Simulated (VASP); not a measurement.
Wanted: the native input for a VASP 6.6.1 run.

| Item | Value |
| --- | --- |
| Task | single point |
| Functional | PBE |
| Potentials or basis | VASP PAW PBE potentials, release 64 (La, Br, Ga_d) |
| Cutoff | 520 eV |
| k mesh | 2 × 2 × 1 |
| Occupations | methfessel-paxton, width 0.15 eV |
| Spin | no spin polarisation |
| Dipole correction | no |
| Further INCAR settings | ALGO = Normal; EDIFF = 1e-07; NBANDS = 74 |

The structure of La5Ga2Br6 (a cell with a defect) lies in POSCAR:

```
La5Ga2Br6
1.0
    6.0289410000      0.0000000000      0.0000000000
    0.0000000000      6.0289410000      0.0000000000
    0.0000000000      0.0000000000     12.0578820000
La Br Ga
5 6 2
Direct
    0.5082121387      0.5213950510     -0.0021052619
   -0.0153612384      0.5062106264      0.2612556666
    0.4851356150      0.0110007711      0.2676474193
    0.0887799366      0.5348398666      0.7062045391
    0.5826864121      0.0329666520      0.7326544579
    0.5229002904      0.0206615059     -0.0008603501
    0.0102279986      0.5014544014     -0.0028088681
   -0.0142199103      0.0048648676      0.2209908838
    0.3687679146     -0.0615932383      0.5104879945
   -0.0960662909      0.3471855173      0.4945108104
    0.0771558388      0.0292462640      0.7770816633
    0.4811617828      0.5120537753      0.2449142395
    0.5851470432      0.5325336572      0.7511327445
```

The input as run:

INCAR

```
SYSTEM = La5Ga2Br6
ALGO     = Normal         ! electronic algorithm
EDIFF    = 1E-7           ! SCF threshold, eV
ENCUT    = 520            ! plane-wave cutoff, eV
GGA      = PE             ! functional
ISIF     = 2              ! what is computed and relaxed
ISMEAR   = 1              ! smearing method
LASPH    = .TRUE.         ! aspherical terms in the spheres
LCHARG   = .FALSE.        ! write CHGCAR
LREAL    = .FALSE.        ! projectors in reciprocal space
LWAVE    = .FALSE.        ! write WAVECAR
NBANDS   = 74             ! bands
NELM     = 80             ! most SCF steps
PREC     = Accurate       ! precision mode
SIGMA    = 0.15           ! smearing width, eV
```

KPOINTS

```
k-points
0
G
  2 2 1
  0 0 0
```

Potentials or basis: VASP PAW PBE potentials, release 64 (La, Br, Ga_d).

The run is started by

```sh
$ cat potpaw_PBE.64/La/POTCAR potpaw_PBE.64/Br/POTCAR potpaw_PBE.64/Ga_d/POTCAR > POTCAR
$ mpirun -np 1 vasp_std > vasp.out
```

Results of the run:

The pressure is -0.1 GPa. The largest force is 0.278 eV/Å. The band gap on the k mesh is none (metal or under the smearing width).

Caveat: the k mesh is coarse (spacing up to 0.52 Å⁻¹), so the values aren't converged; an odd number of electrons without spin polarisation forces a metal; a magnetic or distorted state may lie lower.

Wall time 3.7 min on 1 thread of Intel(R) Xeon(R) 6975P-C (Granite Rapids) (shared host), peak memory 0.54 GiB.
